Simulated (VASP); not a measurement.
# A VASP study of MnSb (PBE + U): structure first, properties next, part 12 of 13

What structure does MnSb take at this level, and what are its properties? The start is a cell from a database of measured crystal structures.

VASP 6.6.1, plane waves and PAW; the level of theory is named at each step.

Still holding for the runs below: The magnetic order is the lowest of the few collinear ones that converged above; longer or canted patterns were not tried. The k-mesh is coarse for a metal. A U on the itinerant d states of such a compound is hard to justify; it moves the bands at the Fermi level and favours large moments.

So far, pressure (GPa): step 2 (magnetic order: ferromagnetic) 7.32; step 11 (bands along the symmetry lines (PBE + U)) 0.0230; step 12 (density of states (PBE + U)) -0.129; step 13 (volume scan with PBE + U, volume scale 0.94) 3.76; step 14 (volume scan with PBE + U, volume scale 0.96) 2.41.

The database entry behind the starting cell differs from later determinations by our own check (a about 0.5 % long), so it need not match the best structure at ambient conditions.

**15. Volume scan with PBE + U, volume scale 0.98**

Level of this step: PBE, DFT+U (Mn d 4 eV), spin-polarised from a ferromagnetic start; plane waves and PAW (Mn_pv, Sb) (VASP).

Input file INCAR:

```
SYSTEM = MnSb
PREC = Accurate
ENCUT = 400
EDIFF = 1E-06
NELM = 100
ISMEAR = 0
SIGMA = 0.05
LREAL = .FALSE.
ALGO = Normal
GGA = PE
NBANDS = 31
ISPIN = 2
MAGMOM = 4.328 4.328 -0.205 -0.205
LDAU = .TRUE.
LDAUTYPE = 2
LDAUL = 2 -1
LDAUU = 4 0
LDAUJ = 0 0
LDAUPRINT = 1
LASPH = .TRUE.
LMAXMIX = 4
LORBIT = 11
LWAVE = .FALSE.
LCHARG = .FALSE.
KPAR = 8
ISIF = 2
```

Input file POSCAR:

```
MnSb
1.0
    4.2453396027      0.0000000000      0.0000000000
   -2.1226698013      3.6765719436      0.0000000000
    0.0000000000      0.0000000000      6.0368118322
Mn Sb
2 2
Direct
    0.0000000000      0.0000000000      0.0000000000
    0.0000000000      0.0000000000      0.5000000000
    0.3333333333      0.6666666667      0.2500000000
    0.6666666667      0.3333333333      0.7500000000
```

Input file KPOINTS:

```
Automatic mesh
0
Gamma
6 6 4
0 0 0
```

PAW data sets: Mn_pv and Sb (PBE family, release 64).

Launch:

```
$ mpirun -np 8 vasp_std
```

The program printed:

```text
[... set-up lines as in an earlier step ...]
 entering main loop
       N       E                     dE             d eps       ncg     rms          rms(c)
DAV:   1     0.274424252916E+03    0.27442E+03   -0.16565E+04  2972   0.935E+02
DAV:   2    -0.842371114195E+01   -0.28285E+03   -0.27038E+03  2814   0.292E+02
DAV:   3    -0.215745816402E+02   -0.13151E+02   -0.12967E+02  3102   0.727E+01
DAV:   4    -0.217836086672E+02   -0.20903E+00   -0.20884E+00  2822   0.915E+00
[...]
DAV:  13    -0.224393347938E+02   -0.51150E-04   -0.57081E-05  2918   0.605E-02    0.264E-02
DAV:  14    -0.224393386451E+02   -0.38513E-05   -0.12677E-05  2908   0.240E-02    0.978E-03
DAV:  15    -0.224393388804E+02   -0.23534E-06   -0.17188E-06  2073   0.114E-02
   1 F= -.22439339E+02 E0= -.22438430E+02  d E =-.181711E-02  mag=     8.2633
```

The job ended after 14 s (8 MPI ranks of Intel Xeon 6975P-C (Granite Rapids), shared host; peak memory 2 GiB).

Parts of OUTCAR (step 15):

```text
  Total        0.6895385      0.6895385      0.6996732      0.0000000      0.0000000      0.0000000
  in kB       11.7248146     11.7248146     11.8971421      0.0000000      0.0000000      0.0000000
  external PRESSURE =      11.7822571 kB  Pullay stress =       0.0000000 kB

 POSITION                                       TOTAL-FORCE (eV/Angst)
 -----------------------------------------------------------------------------------
      0.00000      0.00000      0.00000        -0.000000      0.000000     -0.000000
      0.00000      0.00000      3.01841        -0.000000      0.000000     -0.000000
     -0.00000      2.45105      1.50920        -0.000000      0.000000      0.000000
      2.12267      1.22552      4.52761         0.000000     -0.000000      0.000000
 -----------------------------------------------------------------------------------
    total drift:                               -0.000000      0.000000     -0.000000

  FREE ENERGIE OF THE ION-ELECTRON SYSTEM (eV)
  ---------------------------------------------------
  free  energy   TOTEN  =       -22.4393388804 eV

  energy  without entropy=      -22.4375217674  energy(sigma->0) =      -22.43843032

 magnetization (x)
# of ion       s       p       d       tot
------------------------------------------
    1        0.052   0.032   4.226   4.309
    2        0.052   0.032   4.226   4.309
    3        0.016  -0.223   0.004  -0.202
    4        0.016  -0.223   0.004  -0.202
--------------------------------------------------
tot          0.135  -0.383   8.460   8.213

[... 1 part as in an earlier step ...]

[... 2 further parts left out ...]
[key lines of the parts left out:]
E-fermi :   6.7357
```

The pressure falls from 2.41 to 1.18 GPa.

The run ends at a pressure of 1.18 GPa.

**16. Volume scan with PBE + U, volume scale 1**

INCAR is that of step 15.

Input file POSCAR:

```
MnSb
1.0
    4.2740251999      0.0000000000      0.0000000000
   -2.1370125999      3.7014143995      0.0000000000
    0.0000000000      0.0000000000      6.0776023387
Mn Sb
2 2
Direct
    0.0000000000      0.0000000000      0.0000000000
    0.0000000000      0.0000000000      0.5000000000
    0.3333333333      0.6666666667      0.2500000000
    0.6666666667      0.3333333333      0.7500000000
```

KPOINTS is that of step 15.

Launch:

```
$ mpirun -np 8 vasp_std
```

The program printed:

```text
[... set-up lines as in an earlier step ...]
 entering main loop
       N       E                     dE             d eps       ncg     rms          rms(c)
DAV:   1     0.273430678862E+03    0.27343E+03   -0.16612E+04  2964   0.929E+02
DAV:   2    -0.843667765106E+01   -0.28187E+03   -0.26981E+03  2793   0.290E+02
DAV:   3    -0.215662184734E+02   -0.13130E+02   -0.12961E+02  3113   0.725E+01
DAV:   4    -0.217755425472E+02   -0.20932E+00   -0.20915E+00  2821   0.914E+00
[...]
DAV:  13    -0.224518889462E+02   -0.49665E-04   -0.58987E-05  2923   0.610E-02    0.260E-02
DAV:  14    -0.224518923232E+02   -0.33770E-05   -0.11790E-05  2894   0.234E-02    0.885E-03
DAV:  15    -0.224518924000E+02   -0.76816E-07   -0.16428E-06  2101   0.108E-02
   1 F= -.22451892E+02 E0= -.22451204E+02  d E =-.137755E-02  mag=     8.2869
```

Wall time 15 s (8 MPI ranks); peak memory 2 GiB; 1.8 min of CPU time.

From OUTCAR (step 16):

```text
  Total        0.0137416      0.0137416      0.0071567      0.0000000      0.0000000      0.0000000
  in kB        0.2289871      0.2289871      0.1192576      0.0000000      0.0000000      0.0000000
  external PRESSURE =       0.1924106 kB  Pullay stress =       0.0000000 kB

 POSITION                                       TOTAL-FORCE (eV/Angst)
 -----------------------------------------------------------------------------------
      0.00000      0.00000      0.00000         0.000000     -0.000000      0.000000
      0.00000      0.00000      3.03880         0.000000     -0.000000      0.000000
     -0.00000      2.46761      1.51940        -0.000000      0.000000      0.000000
      2.13701      1.23380      4.55820         0.000000     -0.000000     -0.000000
 -----------------------------------------------------------------------------------
    total drift:                               -0.000000      0.000000     -0.000000

  FREE ENERGIE OF THE ION-ELECTRON SYSTEM (eV)
  ---------------------------------------------------
  free  energy   TOTEN  =       -22.4518924000 eV

  energy  without entropy=      -22.4505148483  energy(sigma->0) =      -22.45120362

[... 3 parts as in an earlier step ...]

[... 1 further part left out ...]
[key lines of the parts left out:]
E-fermi :   6.5277
```

The pressure falls from 1.18 to 0.02 GPa.

The run ends at a pressure of 0.02 GPa.

**17. Volume scan with PBE + U, volume scale 1.02**

INCAR is that of step 16.

Input file POSCAR:

```
MnSb
1.0
    4.3023308275      0.0000000000      0.0000000000
   -2.1511654137      3.7259277920      0.0000000000
    0.0000000000      0.0000000000      6.1178525338
Mn Sb
2 2
Direct
    0.0000000000      0.0000000000      0.0000000000
    0.0000000000      0.0000000000      0.5000000000
    0.3333333333      0.6666666667      0.2500000000
    0.6666666667      0.3333333333      0.7500000000
```

KPOINTS is that of step 16.

Launch:

```
$ mpirun -np 8 vasp_std
```

The program printed:

```text
[... set-up lines as in an earlier step ...]
 entering main loop
       N       E                     dE             d eps       ncg     rms          rms(c)
DAV:   1     0.272059583931E+03    0.27206E+03   -0.16409E+04  2996   0.919E+02
DAV:   2    -0.819129263321E+01   -0.28025E+03   -0.26817E+03  2828   0.290E+02
DAV:   3    -0.215382422528E+02   -0.13347E+02   -0.13164E+02  3074   0.729E+01
DAV:   4    -0.217533558833E+02   -0.21511E+00   -0.21483E+00  2807   0.928E+00
[...]
DAV:  13    -0.224503354617E+02   -0.49976E-04   -0.61070E-05  2921   0.622E-02    0.256E-02
DAV:  14    -0.224503387972E+02   -0.33354E-05   -0.11572E-05  2886   0.230E-02    0.841E-03
DAV:  15    -0.224503389035E+02   -0.10630E-06   -0.15981E-06  2072   0.104E-02
   1 F= -.22450339E+02 E0= -.22449652E+02  d E =-.137457E-02  mag=     8.3070
```

Wall time 19 s (8 MPI ranks); peak memory 2 GiB; 2.4 min of CPU time.

OUTCAR, selected parts (step 17):

```text
  Total       -0.6325266     -0.6325266     -0.6200625     -0.0000000      0.0000000      0.0000000
  in kB      -10.3336124    -10.3336124    -10.1299853     -0.0000000      0.0000000      0.0000000
  external PRESSURE =     -10.2657367 kB  Pullay stress =       0.0000000 kB

 POSITION                                       TOTAL-FORCE (eV/Angst)
 -----------------------------------------------------------------------------------
      0.00000      0.00000      0.00000         0.000000      0.000000      0.000000
      0.00000      0.00000      3.05893         0.000000      0.000000      0.000000
     -0.00000      2.48395      1.52946        -0.000000      0.000000     -0.000000
      2.15117      1.24198      4.58839         0.000000     -0.000000      0.000000
 -----------------------------------------------------------------------------------
    total drift:                               -0.000000      0.000000     -0.000000

  FREE ENERGIE OF THE ION-ELECTRON SYSTEM (eV)
  ---------------------------------------------------
  free  energy   TOTEN  =       -22.4503389035 eV

  energy  without entropy=      -22.4489643379  energy(sigma->0) =      -22.44965162

 magnetization (x)
# of ion       s       p       d       tot
------------------------------------------
    1        0.053   0.031   4.262   4.345
    2        0.053   0.031   4.262   4.345
    3        0.016  -0.227   0.004  -0.208
    4        0.016  -0.227   0.004  -0.208
--------------------------------------------------
tot          0.137  -0.394   8.532   8.275

[... 1 part as in an earlier step ...]

[... 2 further parts left out ...]
[key lines of the parts left out:]
E-fermi :   6.3203
```

Spin moment in the PAW sphere by atom:

```tsv
atom	spin moment in the PAW sphere (μB)
Mn1	4.34
Mn2	4.34
Sb3	-0.21
Sb4	-0.21
```

The pressure falls from 0.02 to -1.03 GPa.

The run ends at a pressure of -1.03 GPa.

**18. Volume scan with PBE + U, volume scale 1.04**

INCAR is that of step 17.

Input file POSCAR:

```
MnSb
1.0
    4.3302688234      0.0000000000      0.0000000000
   -2.1651344117      3.7501228063      0.0000000000
    0.0000000000      0.0000000000      6.1575799621
Mn Sb
2 2
Direct
    0.0000000000      0.0000000000      0.0000000000
    0.0000000000      0.0000000000      0.5000000000
    0.3333333333      0.6666666667      0.2500000000
    0.6666666667      0.3333333333      0.7500000000
```

KPOINTS is that of step 17.

Launch:

```
$ mpirun -np 8 vasp_std
```

The program printed:

```text
[... set-up lines as in an earlier step ...]
 entering main loop
       N       E                     dE             d eps       ncg     rms          rms(c)
DAV:   1     0.268294168587E+03    0.26829E+03   -0.16518E+04  2988   0.917E+02
DAV:   2    -0.861035335421E+01   -0.27690E+03   -0.26561E+03  2800   0.287E+02
DAV:   3    -0.215139341644E+02   -0.12904E+02   -0.12741E+02  3119   0.715E+01
DAV:   4    -0.217218051646E+02   -0.20787E+00   -0.20768E+00  2766   0.905E+00
[...]
DAV:  13    -0.224374452405E+02   -0.53492E-04   -0.57325E-05  2938   0.592E-02    0.257E-02
DAV:  14    -0.224374481770E+02   -0.29365E-05   -0.11789E-05  2872   0.227E-02    0.802E-03
DAV:  15    -0.224374474543E+02    0.72263E-06   -0.13348E-06  2079   0.938E-03
   1 F= -.22437447E+02 E0= -.22436768E+02  d E =-.135898E-02  mag=     8.3176
```

Run time: 14 s. Hardware: 8 MPI ranks; peak memory 2 GiB.

Parts of OUTCAR (step 18):

```text
  Total       -1.2421805     -1.2421805     -1.2010416      0.0000000      0.0000000      0.0000000
  in kB      -19.9032899    -19.9032899    -19.2441279      0.0000000      0.0000000      0.0000000
  external PRESSURE =     -19.6835692 kB  Pullay stress =       0.0000000 kB

 POSITION                                       TOTAL-FORCE (eV/Angst)
 -----------------------------------------------------------------------------------
      0.00000      0.00000      0.00000        -0.000000      0.000000     -0.000000
      0.00000      0.00000      3.07879        -0.000000      0.000000     -0.000000
     -0.00000      2.50008      1.53939         0.000000     -0.000000     -0.000000
      2.16513      1.25004      4.61818        -0.000000      0.000000      0.000000
 -----------------------------------------------------------------------------------
    total drift:                               -0.000000      0.000000     -0.000000

  FREE ENERGIE OF THE ION-ELECTRON SYSTEM (eV)
  ---------------------------------------------------
  free  energy   TOTEN  =       -22.4374474543 eV

  energy  without entropy=      -22.4360884779  energy(sigma->0) =      -22.43676797

 magnetization (x)
# of ion       s       p       d       tot
------------------------------------------
    1        0.054   0.030   4.278   4.361
    2        0.054   0.030   4.278   4.361
    3        0.015  -0.231   0.004  -0.212
    4        0.015  -0.231   0.004  -0.212
--------------------------------------------------
tot          0.138  -0.402   8.563   8.299

[... 1 part as in an earlier step ...]

[... 2 further parts left out ...]
[key lines of the parts left out:]
E-fermi :   6.1092
```

The pressure falls from -1.03 to -1.97 GPa.

The run ends at a pressure of -1.97 GPa.

**19. Volume scan with PBE + U, volume scale 1.06**

A prediction first. A parabola through the 6 pressures of evenly scaled cells so far, P = 0.03 -54.6 t +93 t² GPa with t = ln(V/V₁) and V₁ the volume at scale 1, gives -2.84 GPa at t = +0.0583.

INCAR is that of step 18.

Input file POSCAR:

```
MnSb
1.0
    4.3578508972      0.0000000000      0.0000000000
   -2.1789254485      3.7740095828      0.0000000000
    0.0000000000      0.0000000000      6.1968012741
Mn Sb
2 2
Direct
    0.0000000000      0.0000000000      0.0000000000
    0.0000000000      0.0000000000      0.5000000000
    0.3333333333      0.6666666667      0.2500000000
    0.6666666667      0.3333333333      0.7500000000
```

KPOINTS is that of step 18.

Launch:

```
$ mpirun -np 8 vasp_std
```

The program printed:

```text
[... set-up lines as in an earlier step ...]
 entering main loop
       N       E                     dE             d eps       ncg     rms          rms(c)
DAV:   1     0.270098644659E+03    0.27010E+03   -0.16652E+04  2964   0.921E+02
DAV:   2    -0.791038421322E+01   -0.27801E+03   -0.26576E+03  2800   0.287E+02
DAV:   3    -0.214426486860E+02   -0.13532E+02   -0.13282E+02  3126   0.723E+01
DAV:   4    -0.216792103490E+02   -0.23656E+00   -0.23635E+00  2821   0.941E+00
[...]
DAV:  13    -0.224135968373E+02   -0.54030E-04   -0.57798E-05  2903   0.589E-02    0.258E-02
DAV:  14    -0.224135998353E+02   -0.29980E-05   -0.11731E-05  2914   0.222E-02    0.762E-03
DAV:  15    -0.224135990954E+02    0.73993E-06   -0.13091E-06  2044   0.894E-03
   1 F= -.22413599E+02 E0= -.22412872E+02  d E =-.145436E-02  mag=     8.3199
```

Run time: 15 s. Hardware: 8 MPI ranks; peak memory 2 GiB; 1.8 min of CPU time.

OUTCAR, selected parts (step 19):

```text
  Total       -1.8181560     -1.8181560     -1.7413525     -0.0000000      0.0000000      0.0000000
  in kB      -28.5824064    -28.5824064    -27.3750130     -0.0000000      0.0000000      0.0000000
  external PRESSURE =     -28.1799420 kB  Pullay stress =       0.0000000 kB

 POSITION                                       TOTAL-FORCE (eV/Angst)
 -----------------------------------------------------------------------------------
      0.00000      0.00000      0.00000        -0.000000      0.000000     -0.000000
      0.00000      0.00000      3.09840        -0.000000      0.000000     -0.000000
     -0.00000      2.51601      1.54920        -0.000000     -0.000000      0.000000
      2.17893      1.25800      4.64760         0.000000      0.000000      0.000000
 -----------------------------------------------------------------------------------
    total drift:                               -0.000000      0.000000     -0.000000

  FREE ENERGIE OF THE ION-ELECTRON SYSTEM (eV)
  ---------------------------------------------------
  free  energy   TOTEN  =       -22.4135990954 eV

  energy  without entropy=      -22.4121447396  energy(sigma->0) =      -22.41287192

 magnetization (x)
# of ion       s       p       d       tot
------------------------------------------
    1        0.054   0.029   4.293   4.376
    2        0.054   0.029   4.293   4.376
    3        0.015  -0.235   0.003  -0.217
    4        0.015  -0.235   0.003  -0.217
--------------------------------------------------
tot          0.139  -0.412   8.592   8.318

[... 1 part as in an earlier step ...]

[... 2 further parts left out ...]
[key lines of the parts left out:]
E-fermi :   5.9016
```

The pressure falls from -1.97 to -2.82 GPa. The parabola predicted -2.84 GPa, -0.02 GPa off.

**20. The series together**

Times are for 8 MPI ranks of Intel Xeon 6975P-C (Granite Rapids), shared host. Results by setting:

```tsv
no.	volume scale	energy above the lowest point (meV/atom)	pressure (GPa)	time	memory (GiB)
1	0.94	20.47	3.756	19 s	1.9
2	0.96	10	2.405	18 s	1.9
3	0.98	3.19	1.178	14 s	2.0
4	1	0	0.01924	15 s	2.0
5	1.02	0.39	-1.027	19 s	2.0
6	1.04	3.61	-1.968	14 s	2.0
7	1.06	9.58	-2.818	15 s	2
```

**21. Fit for PBE + U**

This step: Birch-Murnaghan fit, PBE, DFT+U (Mn d 4 eV); plane waves and PAW (VASP 6.6.1).

This step runs nothing: it gathers the runs above.

Numbers from this step:

```
pressure derivative of the bulk modulus : 3.221
r.m.s. error of the fit                 : 6.57e-5 eV/atom
minimum inside the sampled range        : yes
bulk modulus                            : 53.55 GPa
equilibrium volume of the fit           : 24.24 Å³/atom
```

Table of energy above the fitted minimum by volume:

```tsv
volume (Å³/atom)	energy above the fitted minimum (eV/atom)
22.59	0.0207
23.08	0.0102
23.56	0.00338
24.04	1.9e-4
24.52	5.7e-4
25.00	0.00379
25.48	0.00977
```

The fitted volume lies +0.86 % from the relaxed one. At a finite cutoff and mesh the minimum of the energy and the zero of the stress don't quite coincide, and the relaxation stops at a threshold.

(Continued in part 13 of 13.)

[Lines on the potential files, build, host, timing and source positions are cut from VASP's logs without a mark.]

[Logs are printed without paths, hosts, clocks, repeated set-up lines and the standing remarks that a program may print on its own settings, such as how far it seeks lower states.]

[Hosts, paths, dates, database ids (printed as entryN), source tags and the programs' standing remarks are cut or masked in the printed files.]

[A measured line is paired with the nearest computed mode of its activity, which favours agreement.]

[In band tables of VASP the shares of atoms and orbitals are scaled to a sum of 1 inside the atoms' spheres.]
